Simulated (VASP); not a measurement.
# ZnCdO2 (P3m1) in VASP: single point with PBEsol

Aim: the single point of ZnCdO2 with PBEsol.

All numbers are computed with VASP 6.6.1; they aren't measurements. Logs are shortened: lines on timing, memory, paths and dates and some standing lists are left out, and cuts for length are marked.

## 1. The cell of the first run

Symmetry: P3m1, No. 156, trigonal system. The conventional cell has a = 3.446 Å, b = 3.446 Å, c = 5.705 Å, α = 90.00°, β = 90.00°, γ = 120.00°. Zn (site symmetry 3m) has 4 O at 1.98 to 2.07 Å within 2.6 Å. Cd (site symmetry 3m) has 4 O at 2.19 to 2.24 Å within 2.9 Å. O (site symmetry 3m) has 3 Zn at 2.07 Å and 1 Cd at 2.24 Å within 2.7 Å. Within 2.6 Å of O (site symmetry 3m) lie 1 Zn at 1.98 Å and 3 Cd at 2.19 Å.

## 2. Single point, PBEsol

INCAR

```
PREC = Accurate
ENCUT = 600
EDIFF = 1E-6
ISMEAR = -1
SIGMA = 0.1
LREAL = F
LASPH = T
NELM = 120
ALGO = Normal
ISIF = 2
LWAVE = F
LCHARG = F
GGA = PS
NBANDS = 26
GGA_COMPAT = F
```

KPOINTS

```
Automatic mesh
0
Gamma
  6 6 3
```

POSCAR

```
ZnCdO2
1.0
    3.4464314200      0.0000000000      0.0000000000
   -1.7232157100      2.9846971700      0.0000000000
    0.0000000000      0.0000000000      5.7052660000
Zn Cd O
1 1 2
Direct
    0.0000000000      0.0000000000      0.9969370000
    0.6666666667      0.3333333333      0.4904410000
    0.6666666667      0.3333333333      0.0979910000
    0.0000000000      0.0000000000      0.6506320000
```

Potentials or basis: VASP PAW PBE potentials, release 64 (Zn, Cd, O).

Command:

```bash
cat potpaw_PBE.64/Zn/POTCAR potpaw_PBE.64/Cd/POTCAR potpaw_PBE.64/O/POTCAR > POTCAR
mpirun -np 1 vasp_std > vasp.out
```

OUTCAR:

```text
PREC = Accurate
   ENCUT = 600
   EDIFF = 1E-6
   ISMEAR = -1
   LREAL = F
   LASPH = T
   NELM = 120
   ISIF = 2
   GGA = PS

 ion  position               nearest neighbor table
   1  0.000  0.000  0.997-   4 1.98   3 2.07   3 2.07   3 2.07
   2  0.667  0.333  0.490-   4 2.19   4 2.19   4 2.19   3 2.24
   3  0.667  0.333  0.098-   1 2.07   1 2.07   1 2.07   2 2.24
   4  0.000  0.000  0.651-   1 1.98   2 2.19   2 2.19   2 2.19

  LATTYP: Found a hexagonal cell.
 ALAT       =     3.4464314200
 C/A-ratio  =     1.6554126007

  Lattice vectors:

 A1 = (   3.4464314200,   0.0000000000,   0.0000000000)
 A2 = (  -1.7232157100,   2.9846971700,   0.0000000000)
 A3 = (   0.0000000000,   0.0000000000,   5.7052660000)

Analysis of symmetry for initial positions (statically):
=====================================================================
 Subroutine PRICEL returns:
 Original cell was already a primitive cell.

 Routine SETGRP: Setting up the symmetry group for a
 hexagonal supercell.

 Subroutine GETGRP returns: Found  6 space group operations
 (whereof  6 operations were pure point group operations)
 out of a pool of 24 trial point group operations.

The static configuration has the point symmetry C_3v.

Analysis of symmetry for dynamics (positions and initial velocities):
=====================================================================
 Subroutine PRICEL returns:
 Original cell was already a primitive cell.

 Routine SETGRP: Setting up the symmetry group for a
 hexagonal supercell.

 Subroutine GETGRP returns: Found  6 space group operations
 (whereof  6 operations were pure point group operations)
 out of a pool of 24 trial point group operations.

The dynamic configuration has the point symmetry C_3v.

 Subroutine INISYM returns: Found  6 space group operations
 (whereof  6 operations are pure point group operations),
 and found     1 'primitive' translations

----------------------------------------------------------------------------------------

                                     Primitive cell

  volume of cell :      58.6875

  direct lattice vectors                    reciprocal lattice vectors
     3.446431420  0.000000000  0.000000000     0.290155201  0.167521183  0.000000000
    -1.723215710  2.984697170  0.000000000     0.000000000  0.335042365  0.000000000
     0.000000000  0.000000000  5.705266000     0.000000000  0.000000000  0.175276665

  length of vectors
     3.446431420  3.446431427  5.705266000     0.335042366  0.335042365  0.175276665

  position of ions in fractional coordinates (direct lattice)
     0.000000000  0.000000000  0.996937000
     0.666666667  0.333333333  0.490441000
     0.666666667  0.333333333  0.097991000
     0.000000000  0.000000000  0.650632000

  ion indices of the primitive-cell ions
   primitive index   ion index
                 1           1
                 2           2
                 3           3
                 4           4

----------------------------------------------------------------------------------------

 KPOINTS: Automatic mesh

Automatic generation of k-mesh.
 Grid dimensions read from file:
 generate k-points for:    6    6    3

 Generating k-lattice:

  Cartesian coordinates                     Fractional coordinates (reciprocal lattice)
     0.048359200  0.027920197  0.000000000     0.166666667 -0.000000000  0.000000000
     0.000000000  0.055840394  0.000000000     0.000000000  0.166666667  0.000000000
     0.000000000  0.000000000  0.058425555     0.000000000  0.000000000  0.333333333

  Length of vectors
     0.055840394  0.055840394  0.058425555

  Shift w.r.t. Gamma in fractional coordinates (k-lattice)
     0.000000000  0.000000000  0.000000000

 Subroutine IBZKPT returns following result:
 ===========================================

 Found     17 irreducible k-points:

 Following reciprocal coordinates:
            Coordinates               Weight
  0.000000  0.000000  0.000000      1.000000
  0.166667  0.000000  0.000000      6.000000
  0.333333  0.000000  0.000000      6.000000
  0.500000  0.000000  0.000000      3.000000
  0.166667  0.166667  0.000000      6.000000
  0.333333  0.166667  0.000000     12.000000
[... 9 lines left out ...]
 -0.166667  0.500000  0.333333     12.000000
  0.333333  0.333333  0.333333      4.000000
   k-points           NKPTS =     17   k-points in BZ     NKDIM =     17   number of bands    NBANDS=     26
   number of dos      NEDOS =    301   number of ions     NIONS =      4
   total plane-waves  NPLWV =  37632
   dimension x,y,z NGX =    28 NGY =   28 NGZ =   48
   dimension x,y,z NGXF=    56 NGYF=   56 NGZF=   96
   ions per type =               1   1   2
   NGX,Y,Z   is equivalent  to a cutoff of  13.51, 13.51, 13.99 a.u.
   NGXF,Y,Z  is equivalent  to a cutoff of  27.01, 27.01, 27.97 a.u.
 SYSTEM =  unknown system
   PREC   = accura    normal or accurate (medium, high low for compatibility)
   ISTART =      0    job   : 0-new  1-cont  2-samecut
   ICHARG =      2    charge: 1-file 2-atom 10-const
   ISPIN  =      1    spin polarized calculation?
   LNONCOLLINEAR =      F non collinear calculations
   LSORBIT =      F    spin-orbit coupling
   LASPH  =      T    aspherical Exc in radial PAW
   ENCUT  =  600.0 eV  44.10 Ry    6.64 a.u.   6.88  6.88 11.39*2*pi/ulx,y,z
   NELM   =    120;   NELMIN=  2; NELMDL= -5     # of ELM steps
   EDIFF  = 0.1E-05   stopping-criterion for ELM
   LREAL  =      F    real-space projection
   EDIFFG = 0.1E-04   stopping-criterion for IOM
   NSW    =      0    number of steps for IOM
   IBRION =     -1    ionic relax: 0-MD 1-quasi-New 2-CG
   NFREE  =      0    steps in history (QN), initial steepest desc. (CG)
   ISIF   =      2    stress and relaxation
   ISYM   =      2    0-nonsym 1-usesym 2-fastsym
   POTIM  = 0.5000    time-step for ionic-motion
   TEBEG  =    0.0;   TEEND  =   0.0 temperature during run
   PSTRESS=    0.0 pullay stress
   NELECT =      36.0000    total number of electrons
   NUPDOWN=      -1.0000    fix difference up-down
   EMIN   =  10.00;   EMAX   =-10.00  energy-range for DOS
   EFERMI =   0.00;   METHOD = LEGACY
   ISMEAR =    -1;   SIGMA  =   0.10  broadening in eV -4-tet -1-fermi 0-gaus
   EFERMI_NEDOS =   21; number of points for ismear=-14 and -15
   IALGO  =     38    algorithm
   IMIX   =      4    mixing-type and parameters
     AMIX     =   0.40;   BMIX     =  1.00
     AMIX_MAG =   1.60;   BMIX_MAG =  1.00
  volume/ion in A,a.u.               =      14.67        99.01
  Fermi-wavevector in a.u.,A,eV,Ry     =   1.391000  2.628608 26.325646  1.934880
  Thomas-Fermi vector in A             =   2.514881
   LORBIT       =      0    0 simple, 1 ext, 2 COOP (PROOUT), +10 PAW based schemes
   GGA     = PS    functional components
   LHFCALC =     F    Hartree Fock is set to
   AEXX    =    0.0000 exact exchange contribution
   IVDW    =     0    specifies the selected vdW correction
   LEPSILON=     F    determine dielectric tensor
   LRPA    =     F    only Hartree local field effects (RPA)
 non-spin polarized calculation
  energy-cutoff  :      600.00
  volume of cell :       58.69
 maximum number of plane-waves:      1980
   NGX = 13   NGY = 13   NGZ = 23

 number of electron      35.9999988 magnetization

 Free energy of the ion-electron system (eV)
  ---------------------------------------------------
  ext. energy  EPLUGINS =         0.00000000
  ---------------------------------------------------
  free energy    TOTEN  =       -17.85551481 eV

  energy without entropy =      -17.84771189  energy(sigma->0) =      -17.85161335

 E-fermi :   0.4484     XC(G=0): -10.5728

 val. band max:        0.2656437862   @ k =   0.0000   0.0000   0.0000
 cond. band min:       1.6685097739   @ k =   0.1667   0.0000   0.0000
 fundamental gap:      1.4028659877
 Fermi energy:         0.4484129532

 k-point     1 :       0.0000    0.0000    0.0000
  band No.  band energies     occupation
      1     -16.8138      2.00000
      2     -16.3325      2.00000
      3      -6.6329      2.00000
      4      -6.6329      2.00000
      5      -6.5136      2.00000
      6      -5.9046      2.00000
[... 18 lines left out ...]
     25      13.7850      0.00000
     26      13.7850      0.00000

 k-point     2 :       0.1667    0.0000    0.0000
  band No.  band energies     occupation
      1     -16.7183      2.00000
      2     -16.2983      2.00000
      3      -6.6200      2.00000
      4      -6.5216      2.00000
      5      -6.3912      2.00000
      6      -5.9799      2.00000
[... 18 lines left out ...]
     25      13.3106      0.00000
     26      13.5692      0.00000

 k-point     3 :       0.3333    0.0000    0.0000
  band No.  band energies     occupation
      1     -16.5096      2.00000
      2     -16.2440      2.00000
      3      -6.5919      2.00000
      4      -6.3571      2.00000
      5      -6.1191      2.00000
      6      -6.0276      2.00000
[... 18 lines left out ...]
     25      12.4013      0.00000
     26      13.1262      0.00000

 k-point     4 :       0.5000    0.0000    0.0000
  band No.  band energies     occupation
      1     -16.3826      2.00000
      2     -16.2379      2.00000
      3      -6.5845      2.00000
      4      -6.3239      2.00000
      5      -6.0653      2.00000
      6      -5.8661      2.00000
[... 18 lines left out ...]
     25      12.1257      0.00000
     26      13.2071      0.00000
[... 293 lines left out ...]
      1     -16.3539      2.00000
      2     -16.2595      2.00000
      3      -6.5565      2.00000
      4      -6.3630      2.00000
      5      -6.0802      2.00000
      6      -5.9526      2.00000
[... 18 lines left out ...]
     25      12.1288      0.00000
     26      13.5811      0.00000

 k-point    16 :      -0.1667    0.5000    0.3333
  band No.  band energies     occupation
      1     -16.3550      2.00000
      2     -16.2584      2.00000
      3      -6.5377      2.00000
      4      -6.3589      2.00000
      5      -6.1042      2.00000
      6      -5.9813      2.00000
[... 18 lines left out ...]
     25      12.1504      0.00000
     26      13.5018      0.00000

 k-point    17 :       0.3333    0.3333    0.3333
  band No.  band energies     occupation
      1     -16.2761      2.00000
      2     -16.2718      2.00000
      3      -6.5257      2.00000
      4      -6.2650      2.00000
      5      -6.0693      2.00000
      6      -5.9772      2.00000
[... 18 lines left out ...]
     25      12.9018      0.00000
     26      13.9083      0.00000

------------------------ aborting loop because EDIFF is reached ----------------------------------------

  FORCE on cell =-STRESS in cart. coord.  units (eV):
  Direction    XX          YY          ZZ          XY          YZ          ZX
  --------------------------------------------------------------------------------------
  -------------------------------------------------------------------------------------
  Total       -1.9812172     -1.9812172     -2.1633333      0.0000000      0.0000000      0.0000000
  in kB      -54.0874933    -54.0874935    -59.0592867      0.0000000      0.0000000      0.0000000
  external PRESSURE =     -55.7447578 kB  Pullay stress =       0.0000000 kB

 VOLUME and BASIS-vectors are now :
 -----------------------------------------------------------------------------
  energy-cutoff  :      600.00
  volume of cell :       58.69
      direct lattice vectors                 reciprocal lattice vectors
     3.446431420  0.000000000  0.000000000     0.290155201  0.167521183  0.000000000
    -1.723215710  2.984697170  0.000000000     0.000000000  0.335042365  0.000000000
     0.000000000  0.000000000  5.705266000     0.000000000  0.000000000  0.175276665

 POSITION                                       TOTAL-FORCE (eV/Angst)
 -----------------------------------------------------------------------------------
      0.00000      0.00000      5.68779        -0.000000      0.000000     -0.092781
      1.72322      0.99490      2.79810        -0.000000      0.000000      0.046488
      1.72322      0.99490      0.55906         0.000000     -0.000000      0.031494
      0.00000      0.00000      3.71203        -0.000000      0.000000      0.014799
 -----------------------------------------------------------------------------------
    total drift:                               -0.000001      0.000001     -0.000691

  FREE ENERGIE OF THE ION-ELECTRON SYSTEM (eV)
  ---------------------------------------------------
  free  energy   TOTEN  =       -17.8555148120 eV

  energy  without entropy=      -17.8477118942  energy(sigma->0) =      -17.85161335
```

Run time: 51 s. Hardware: 1 thread of Intel Xeon 8259CL, shared host; peak memory 0.2 GiB.

What came out:

```yaml
Free_energy: -17.8555 eV
Pressure: -5.6 GPa
Largest_force: 0.093 eV/Å
Band_gap_on_the_k_mesh: zero (filled and empty bands touch)
```

Forces on the atoms (eV/Å):
```
Zn   0.000  0.000 -0.093
Cd   0.000  0.000  0.046
O    0.000  0.000  0.031
O    0.000  0.000  0.015
```

Levels at points of the mesh, in eV from the Fermi level:
```csv
k point,band 16,band 17,band 18,band 19,band 20,band 21
"(0.00, 0.00, 0.00)",-0.38,-0.24,-0.18,-0.18,4.21,6.72
"(0.50, 0.00, 0.00)",-2.12,-1.38,-0.77,4.39,5.49,6.69
```

Caveat: the k points lie up to 0.37 Å⁻¹ apart; semilocal functionals underestimate gaps, and a narrow one can read as zero; the PAW data sets were made with another functional, which shifts forces and pressure a little.

The gap in the log of VASP goes by the Fermi energy; the results here count the filled bands.